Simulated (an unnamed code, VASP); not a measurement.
**Cross-check of Ta2O5 between VASP and the unnamed code**

Wanted: the spread between two codes on one cell, functional and k mesh. The cell is taken from a series of runs on this material, whose earlier steps may have relaxed, scaled, displaced or heated it; both programs get it as it stands.

Calculated with the unnamed code; plane waves, with VASP 6.6.1 beside it; HSE06, spin-orbit coupling.

### 1. The starting structure

It takes space group Pmmm (No. 47, orthorhombic). Conventional cell: a = 3.677 Å, b = 3.897 Å, c = 6.217 Å, α = 90.00°, β = 90.00°, γ = 90.00°. Ta has 6 O at 1.95 to 2.15 Å nearest. Ta has 6 O at 1.84 to 2.00 Å nearest. Nearest to O lie 3 Ta at 2.00 to 2.15 Å. O has 2 Ta at 1.95 Å nearest. O has 2 Ta at 1.84 Å nearest. Nearest to O lie 2 Ta at 1.95 Å. Farther neighbours and most contacts between anions are not listed.

Coordinates:

```cif
data_structure
_symmetry_space_group_name_H-M 'P 1'
_symmetry_Int_Tables_number 1
_cell_length_a 3.6770
_cell_length_b 3.8970
_cell_length_c 6.2170
_cell_angle_alpha 90.000
_cell_angle_beta 90.000
_cell_angle_gamma 90.000
_cell_volume 89.09
loop_
_atom_site_label
_atom_site_type_symbol
_atom_site_fract_x
_atom_site_fract_y
_atom_site_fract_z
_atom_site_occupancy
Ta1 Ta 0.50000 0.00000 0.50000 1
Ta2 Ta 0.00000 0.00000 0.00000 1
O3 O 0.00000 0.00000 0.32200 1
O4 O 0.00000 0.00000 0.67800 1
O5 O 0.50000 0.50000 0.50000 1
O6 O 0.50000 0.00000 0.00000 1
O7 O 0.00000 0.50000 0.00000 1
```

### 2. The unnamed code: single point, HSE06, spin-orbit coupling

The unnamed code runs on its PAW fully relativistic soft_1 files.

With cell and atoms fixed, the geometry can't cause a difference; cores, projectors, grids and the points listed under the comparison can.

The input, input.yaml:

```yaml
crystal:
  lattice:
    - [3.677, 0.0, 0.0]
    - [0.0, 3.897, 0.0]
    - [0.0, 0.0, 6.217]
  atoms:
    - { symbol: Ta, position: [0.5, 0.0, 0.5] }
    - { symbol: Ta, position: [0.0, 0.0, 0.0] }
    - { symbol: O, position: [0.0, 0.0, 0.3220028454] }
    - { symbol: O, position: [0.0, 0.0, 0.6779971546] }
    - { symbol: O, position: [0.5, 0.5, 0.5] }
    - { symbol: O, position: [0.5, 0.0, 0.0] }
    - { symbol: O, position: [0.0, 0.5, 0.0] }
kpoints:
  mp_grid: { grid: [4, 4, 2] }
  band_path:
    path:
      - [0.0, 0.0, 0.0]
      - [0.5, 0.0, 0.0]
      - [0.5, 0.5, 0.0]
      - [0.0, 0.5, 0.0]
      - [0.0, 0.0, 0.5]
      - [0.5, 0.0, 0.5]
      - [0.5, 0.5, 0.5]
      - [0.0, 0.5, 0.5]
    npoints: 1
hamiltonian:
  xc: hse06
  pseudopotentials: { kind: paw_fr, paw: { folder: soft_1 } }
scf:
  occupations: { method: fermi_dirac, width: 0.02 }
  n_extra_bands: 12
magnetization:
  noncollinear: true
  spin_orbit: true
output:
  eigenvalues: true
```

Launch:

```sh
$ dft run input.yaml --threads 4 --pin off --max-ram 138240MiB --backend cuda --events-out ev --progress --plain --runs-dir out --devices 1 --max-vram 26GiB
```

Numbers of over 12 decimals in the logs are rounded to 6 here.

Log:

```text
scf.n_extra_bands = 12 over 56 filled bands (N_el = 56.0): the run solves 68 bands
GPUs: using 1 of 1 available (devices: 1).
Engine: dft, x86_64-unknown-linux-gnu
Pseudopotentials: kind: paw_fr
Pseudopotential: Ta, paw, valence charge 13, recommended cutoff 420 eV (normal), soft_1/Ta.paw
Pseudopotential: O, paw, valence charge 6, recommended cutoff 420 eV (normal), soft_1/O.paw
Functional definition: HSE06
  parameter a = 0.25
  parameter omega = 0.11/bohr
  exchange = pbe_x - a*pbe_x_sr(omega) + a*exact_x_sr(omega)
  correlation = pbe_c
non-collinear run that drives no moment, with spin-orbit: no starting moment large enough to seed its density (crystal.atoms[].spin), no starting occupations that ask for one, no magnetisation constraint and no magnetic field, so the semilocal B_xc is pinned to zero
device memory: the entry about to start is reckoned to put 4.3 GiB on a device that reports 47.7 GiB free (of which the cap on the GPU budget leaves the run 26.0 GiB)
GPU FFT provider: cuFFT
GPU libraries: cuBLAS 13.8.2, cuFFT 12.4.0, cuSOLVER 12.3.4
Crystal: 7 atoms, lattice volume = 89.085 Å³
Basis set: ecut = 420 eV, 1749 PW (Γ)
Bands: 68, of which v1, the nominal top of the filled ones, is band 56 counted from 1 (55 counted from 0)
Symmetry: 8 space group operations + 8 with time reversal
Magnetic group: BNS 47.250 (UNI 348), of the structure as read, at distance tolerance 4.5e-5 Å
k-points: 18 of 32
Projection manifold: j_resolved (fully-relativistic pseudo-atomic orbitals)
Non-local potential: Ta, projectors of the file, resolved by j, l = 0: 3, l = 1: 4, l = 2: 4, l = 3: 2
Non-local potential: O, projectors of the file, resolved by j, l = 0: 2, l = 1: 4, l = 2: 2
PAW form: soft (Blöchl's): semilocal exchange-correlation on the pseudo side does not see the compensation charge
PAW frozen core: Ta, regenerated for the run's functional, and the local potential with it (the file was generated under x = pbe(κ = 0.804, μ = 0.219515), c = pbe(β = 0.066725))
PAW frozen core: O, regenerated for the run's functional, and the local potential with it (the file was generated under x = pbe(κ = 0.804, μ = 0.219515), c = pbe(β = 0.066725))
PAW one-centre angular grid: Ta, 590 points (default); XC on 96 Gauss nodes
PAW one-centre angular grid: O, 110 points (default); XC on 64 Gauss nodes
Initial density: superposition of atomic densities (chi_scale 0.1, normalization cell, long waves kept (reshape's long-wave potential 0.02 eV rms))
Initial wavefunctions: pseudopotential atomic-orbital guess
GPU buffer pool allocated for 30375 grid points (all kernels)
GPU transforms: local potential and band sums: pruned to the plane-wave sphere, on 25×27×45
Functional: x = pbe(κ = 0.804, μ = 0.219515), c = pbe(β = 0.066725), warm-up for x = pbe(κ = 0.804, μ = 0.219515) + 0.25 (exact − pbe) at short range (hse, ω = 0.207870 Å⁻¹), c = pbe(β = 0.066725); HSE06 as pw.x's `hse` composes it (authors' and Libxc's form: `xc: wpbeh`)
SCF iter   1: F=—  HF=-22755.299537 eV  |F-HF|=—  |Δ(HF+E_count)|=         —  Δρ=8.55e-2  dr2=6.92e0  dr2_m=0.00e0 (ungated)  ethr=1.00e-1  |M|=0.00e0 ∫|m|=0.00e0 μB  |m|>n=0.0e0 m-floor=0.0e0 τ_xc=0.0e0  β_m=0.30  ⟨swp⟩=3.0  Hψ=4435  notcnv=0
preconditioner: auto → none  [insulator: Δε(μ)=2.827 eV  Ē_g=11.324 eV  σ=0.020 eV  W_gap=1.00  n_scr=20 (ndim 8)  ℏωp=24.9 eV  f_vac=0.012  D(μ)=0.00/eV (n_scr^D=0)]
SCF iter   2: F=—  HF=-22753.884629 eV  |F-HF|=—  |Δ(HF+E_count)|=    1.41e0  Δρ=4.17e-2  dr2=8.04e-1  dr2_m=0.00e0 (ungated)  ethr=1.24e-2  |M|=0.00e0 ∫|m|=0.00e0 μB  |m|>n=0.0e0 m-floor=0.0e0 τ_xc=0.0e0  β_m=0.33  ⟨swp⟩=4.3  Hψ=3018  notcnv=0  defer=12
SCF iter   3: F=—  HF=-22753.846206 eV  |F-HF|=—  |Δ(HF+E_count)|=   3.84e-2  Δρ=2.49e-2  dr2=2.82e-1  dr2_m=0.00e0 (ungated)  ethr=1.43e-3  |M|=0.00e0 ∫|m|=0.00e0 μB  |m|>n=0.0e0 m-floor=0.0e0 τ_xc=0.0e0  β_m=0.49  ⟨swp⟩=3.7  Hψ=2608  notcnv=0  defer=4
SCF iter   4: F=—  HF=-22753.888636 eV  |F-HF|=—  |Δ(HF+E_count)|=   4.24e-2  Δρ=1.01e-2  dr2=7.15e-2  dr2_m=0.00e0 (ungated)  ethr=5.03e-4  |M|=0.00e0 ∫|m|=0.00e0 μB  |m|>n=0.0e0 m-floor=0.0e0 τ_xc=0.0e0  β_m=0.41  ⟨swp⟩=4.6  Hψ=2910  notcnv=0  defer=19
iter 5 solved again at ethr=9.25e-6 eV; its pass at ethr=1.28e-4 eV (dr2=5.18e-3 eV) is discarded
SCF iter   5: F=—  HF=-22753.878900 eV  |F-HF|=—  |Δ(HF+E_count)|=   9.74e-3  Δρ=2.84e-3  dr2=5.06e-3  dr2_m=0.00e0 (ungated)  ethr=9.25e-6  |M|=0.00e0 ∫|m|=0.00e0 μB  |m|>n=0.0e0 m-floor=0.0e0 τ_xc=0.0e0  β_m=0.54  ⟨swp⟩=4.9  Hψ=5679  notcnv=0  defer=20
SCF iter   6: F=—  HF=-22753.879348 eV  |F-HF|=—  |Δ(HF+E_count)|=   4.48e-4  Δρ=1.51e-3  dr2=1.72e-3  dr2_m=0.00e0 (ungated)  ethr=9.03e-6  |M|=0.00e0 ∫|m|=0.00e0 μB  |m|>n=0.0e0 m-floor=0.0e0 τ_xc=0.0e0  β_m=0.44  ⟨swp⟩=4.5  Hψ=3567  notcnv=0  defer=6
[...]
Frozen-core exchange: fock
SCF iter   1: F=—  HF=-22718.849895 eV  |F-HF|=—  |Δ(HF+E_count)|=         —  Δρ=1.50e-2  dr2=3.40e-1  dr2_m=0.00e0 (ungated)  ethr=4.72e-8  |M|=0.00e0 ∫|m|=0.00e0 μB  |m|>n=0.0e0 m-floor=0.0e0 τ_xc=0.0e0  β_m=0.30  ⟨swp⟩=8.2  Hψ=7161  notcnv=0
preconditioner: auto → none  [insulator: Δε(μ)=1.990 eV  Ē_g=12.816 eV  σ=0.020 eV  W_gap=1.00  n_scr=20 (ndim 8)  ℏωp=24.9 eV  f_vac=0.093  D(μ)=0.00/eV (n_scr^D=0)]
SCF iter   2: F=—  HF=-22718.757108 eV  |F-HF|=—  |Δ(HF+E_count)|=   9.28e-2  Δρ=7.67e-3  dr2=3.77e-2  dr2_m=0.00e0 (ungated)  ethr=4.72e-8  |M|=0.00e0 ∫|m|=0.00e0 μB  |m|>n=0.0e0 m-floor=0.0e0 τ_xc=0.0e0  β_m=0.46  ⟨swp⟩=6.8  Hψ=6336  notcnv=0
SCF iter   3: F=—  HF=-22718.773531 eV  |F-HF|=—  |Δ(HF+E_count)|=   1.64e-2  Δρ=2.39e-3  dr2=5.53e-3  dr2_m=0.00e0 (ungated)  ethr=4.72e-8  |M|=0.00e0 ∫|m|=0.00e0 μB  |m|>n=0.0e0 m-floor=0.0e0 τ_xc=0.0e0  β_m=0.46  ⟨swp⟩=6.2  Hψ=6019  notcnv=0
SCF iter   4: F=—  HF=-22718.772045 eV  |F-HF|=—  |Δ(HF+E_count)|=   1.49e-3  Δρ=7.58e-4  dr2=4.40e-4  dr2_m=0.00e0 (ungated)  ethr=4.72e-8  |M|=0.00e0 ∫|m|=0.00e0 μB  |m|>n=0.0e0 m-floor=0.0e0 τ_xc=0.0e0  β_m=0.43  ⟨swp⟩=5.4  Hψ=5258  notcnv=0
SCF iter   5: F=—  HF=-22718.772558 eV  |F-HF|=—  |Δ(HF+E_count)|=   5.13e-4  Δρ=4.04e-4  dr2=9.04e-5  dr2_m=0.00e0 (ungated)  ethr=4.72e-8  |M|=0.00e0 ∫|m|=0.00e0 μB  |m|>n=0.0e0 m-floor=0.0e0 τ_xc=0.0e0  β_m=0.43  ⟨swp⟩=4.9  Hψ=4064  notcnv=0
SCF iter   6: F=-22718.772526 eV  HF=-22718.772530 eV  |F-HF|=3.56e-6  |Δ(HF+E_count)|=   2.80e-5  Δρ=1.73e-4  dr2=1.43e-5  dr2_m=0.00e0 (ungated)  ethr=4.72e-8  |M|=0.00e0 ∫|m|=0.00e0 μB  |m|>n=0.0e0 m-floor=0.0e0 τ_xc=0.0e0  ⟨swp⟩=4.0  Hψ=3118  notcnv=0
SCF 2 stopped early in 6 iterations: F = -22718.772526 eV  dr2 = 1.43e-5
  greatest PAW one-centre occupation: 1.001 electrons in one spin orbital (limit 2), on the Ta atom at site 1 (counted from 0), in its partial waves of l = 0
hybrid outer 1: dexx = +3.426e-2 eV, tail = 9.81e-5 eV
GPU FFT provider: cuFFT
GPU libraries: cuBLAS 13.8.2, cuFFT 12.4.0, cuSOLVER 12.3.4
Projection manifold: j_resolved (fully-relativistic pseudo-atomic orbitals)
GPU buffer pool allocated for 30375 grid points (all kernels)
GPU transforms: local potential and band sums: pruned to the plane-wave sphere, on 25×27×45
Exchange kernel: α = 0.2500, screened, ω = 0.2079 Å⁻¹, Wigner–Seitz truncation, v(0) = 1015.3749 eV·Å³, q-mesh 4×4×2, nearest image of the exchange supercell L = 12.43 Å, pair-density grid 25×27×45, without the augmentation charges, whose exchange is taken in its separable form by FFT convolution over the k-point mesh (Ta's pseudopotential file has no solved pseudo-atom that serves an estimate to size it by: one that folds nothing), smooth part of the exact exchange by density-matrix convolution in up to 3.54 GiB of GPU memory as planned if the GPU has room (build and FFT work areas not counted)
Frozen-core exchange: fock
SCF iter   1: F=—  HF=-22718.772351 eV  |F-HF|=—  |Δ(HF+E_count)|=         —  Δρ=1.42e-4  dr2=1.48e-5  dr2_m=0.00e0 (ungated)  ethr=8.76e-7  |M|=0.00e0 ∫|m|=0.00e0 μB  |m|>n=0.0e0 m-floor=0.0e0 τ_xc=0.0e0  β_m=0.30  ⟨swp⟩=5.3  Hψ=2769  notcnv=0
preconditioner: auto → none  [insulator: Δε(μ)=1.415 eV  Ē_g=12.501 eV  σ=0.020 eV  W_gap=1.00  n_scr=20 (ndim 8)  ℏωp=24.9 eV  f_vac=0.097  D(μ)=0.00/eV (n_scr^D=0)]
SCF iter   2: F=—  HF=-22718.772348 eV  |F-HF|=—  |Δ(HF+E_count)|=   3.01e-6  Δρ=7.00e-5  dr2=2.28e-6  dr2_m=0.00e0 (ungated)  ethr=2.38e-8  |M|=0.00e0 ∫|m|=0.00e0 μB  |m|>n=0.0e0 m-floor=0.0e0 τ_xc=0.0e0  β_m=0.42  ⟨swp⟩=3.1  Hψ=2647  notcnv=0
SCF iter   3: F=—  HF=-22718.772349 eV  |F-HF|=—  |Δ(HF+E_count)|=   7.05e-7  Δρ=3.06e-5  dr2=4.94e-7  dr2_m=0.00e0 (ungated)  ethr=3.68e-9  |M|=0.00e0 ∫|m|=0.00e0 μB  |m|>n=0.0e0 m-floor=0.0e0 τ_xc=0.0e0  β_m=0.42  ⟨swp⟩=4.8  Hψ=2952  notcnv=0  defer=3
SCF iter   4: F=—  HF=-22718.772349 eV  |F-HF|=—  |Δ(HF+E_count)|=   9.82e-8  Δρ=1.65e-5  dr2=2.30e-7  dr2_m=0.00e0 (ungated)  ethr=7.56e-10  |M|=0.00e0 ∫|m|=0.00e0 μB  |m|>n=0.0e0 m-floor=0.0e0 τ_xc=0.0e0  β_m=0.50  ⟨swp⟩=2.8  Hψ=2310  notcnv=0  defer=4
iter 5 solved again at ethr=4.92e-12 eV; its pass at ethr=2.85e-10 eV (dr2=2.76e-9 eV) is discarded
SCF iter   5: F=-22718.772348 eV  HF=-22718.772348 eV  |F-HF|=1.77e-9  |Δ(HF+E_count)|=   4.36e-8  Δρ=2.10e-6  dr2=1.72e-8  dr2_m=0.00e0 (ungated)  ethr=4.92e-12  |M|=0.00e0 ∫|m|=0.00e0 μB  |m|>n=0.0e0 m-floor=0.0e0 τ_xc=0.0e0  ⟨swp⟩=3.9  Hψ=5812  notcnv=0
SCF 3 converged in 5 iterations: F = -22718.772348 eV  dr2 = 1.72e-8
hybrid outer 2: dexx = +1.573e-6 eV, tail = 5.92e-8 eV, Δε = 4.04e-3 eV (about 1.26e-4 eV left of the loop's levels)
device memory: the entry about to start is reckoned to put 1.3 GiB on a device that reports 45.9 GiB free (of which the cap on the GPU budget leaves the run 26.0 GiB)
NSCF: frozen V_eff on 8 k-points
hybrid SCF converged: 2 outer / 11 inner (+9 warm-up), last move |dexx| = 1.57e-6 eV, tail = 5.92e-8 eV
Magnetization: |M| = 0.0000 μB,  M = (+0.0000, +0.0000, +0.0000) μB
Absolute magnetization: 0.0000 μB (∫|m|)
  site 0: m = (+0.0000, +0.0000, +0.0000) μB, |m| = 0.0000 μB  (R = 0.80 Å)
  site 1: m = (+0.0000, +0.0000, +0.0000) μB, |m| = 0.0000 μB  (R = 0.76 Å)
  site 2: m = (+0.0000, +0.0000, +0.0000) μB, |m| = 0.0000 μB  (R = 0.83 Å)
  site 3: m = (+0.0000, +0.0000, +0.0000) μB, |m| = 0.0000 μB  (R = 0.83 Å)
  site 4: m = (+0.0000, +0.0000, +0.0000) μB, |m| = 0.0000 μB  (R = 0.80 Å)
  site 5: m = (+0.0000, +0.0000, +0.0000) μB, |m| = 0.0000 μB  (R = 0.76 Å)
  site 6: m = (+0.0000, +0.0000, +0.0000) μB, |m| = 0.0000 μB  (R = 0.80 Å)
Free energy (F): -22718.772349 eV
Frozen-core exchange: fock
Harris-Foulkes:  -22718.772349 eV  (|F-HF|=1.77e-9)
Internal energy: -22718.772349 eV  (E = F + TS)
E sigma→0 (E₀):  -22718.772349 eV
Fermi energy:    8.845023 eV
--- Per-component energies (eV) ---
  E_band       = -599.138935
  E_kinetic    = 1608.224884
  E_local      = -3708.971285  (includes V_loc(G=0)·N_el)
  E_nonlocal   = 245.598020
  E_hartree    = 1355.137658
  E_xc         = -787.836952
  E_vxc        = -723.577038  (∫ρ·V_xc dr)
  E_exx        = -169.049437  (= α·E_x^exact, valence–valence)
  E_paw        = -17465.524700  (= ΣΔE_a)
  E_vpaw       = -392.593258  (= ΣTr[D̂ρ^β])
  E_aug_tail   = 0.003946  (compensation charges beyond the density's cutoff)
  E_ewald      = -3789.469097
  E_core_change = -6.885386  (= ΣΔE_core)
  E_smearing   = -0.000000  (= −TS)
  E_closure    = -0.000000  (closes the sum)
  Σ components = -22718.772349   (vs F -22718.772349, Δ=0.00e0)
--- Band table (eV; the first three rows and the last of 18) ---
  k-point 0: bands = [... 52 lower, 7.3331, 7.3331, 7.4665, 7.4665, 9.9111, 9.9111, 10.2029, 10.2029, ... 8 higher]
  k-point 1: bands = [... 52 lower, 7.2141, 7.2141, 7.4609, 7.4609, 10.2251, 10.2251, 10.7009, 10.7009, ... 8 higher]
  k-point 2: bands = [... 52 lower, 6.8130, 6.8130, 7.1619, 7.1619, 10.1138, 10.1138, 11.7744, 11.7744, ... 8 higher]
  k-point 17: bands = [... 52 lower, 7.1911, 7.1911, 8.1310, 8.1310, 10.5277, 10.5277, 12.7474, 12.7474, ... 8 higher]
```

The job ended after 54 s (1 × NVIDIA H100 80GB HBM3 (shared by up to 3 runs) with 4 threads of AMD EPYC 7R13 (Zen 3), shared host; peak memory 1.8 GiB).

Reading the cycles: dr2 is the Hartree energy of the density residual (eV), the measure of convergence; HF is the Harris–Foulkes estimate of the energy, which meets the free energy F at convergence.

(Part 1 of 2 ends here.)

[Lines on the potential files, build, host, timing and source positions are cut from VASP's logs without a mark.]

[Logs are printed without paths, hosts, clocks, repeated set-up lines and the standing remarks that a program may print on its own settings, such as how far it seeks lower states.]

[Hosts, paths, dates, database ids (printed as entryN), source tags and the programs' standing remarks are cut or masked in the printed files.]

[VASP runs that did not converge can be left out without a line of their own.]
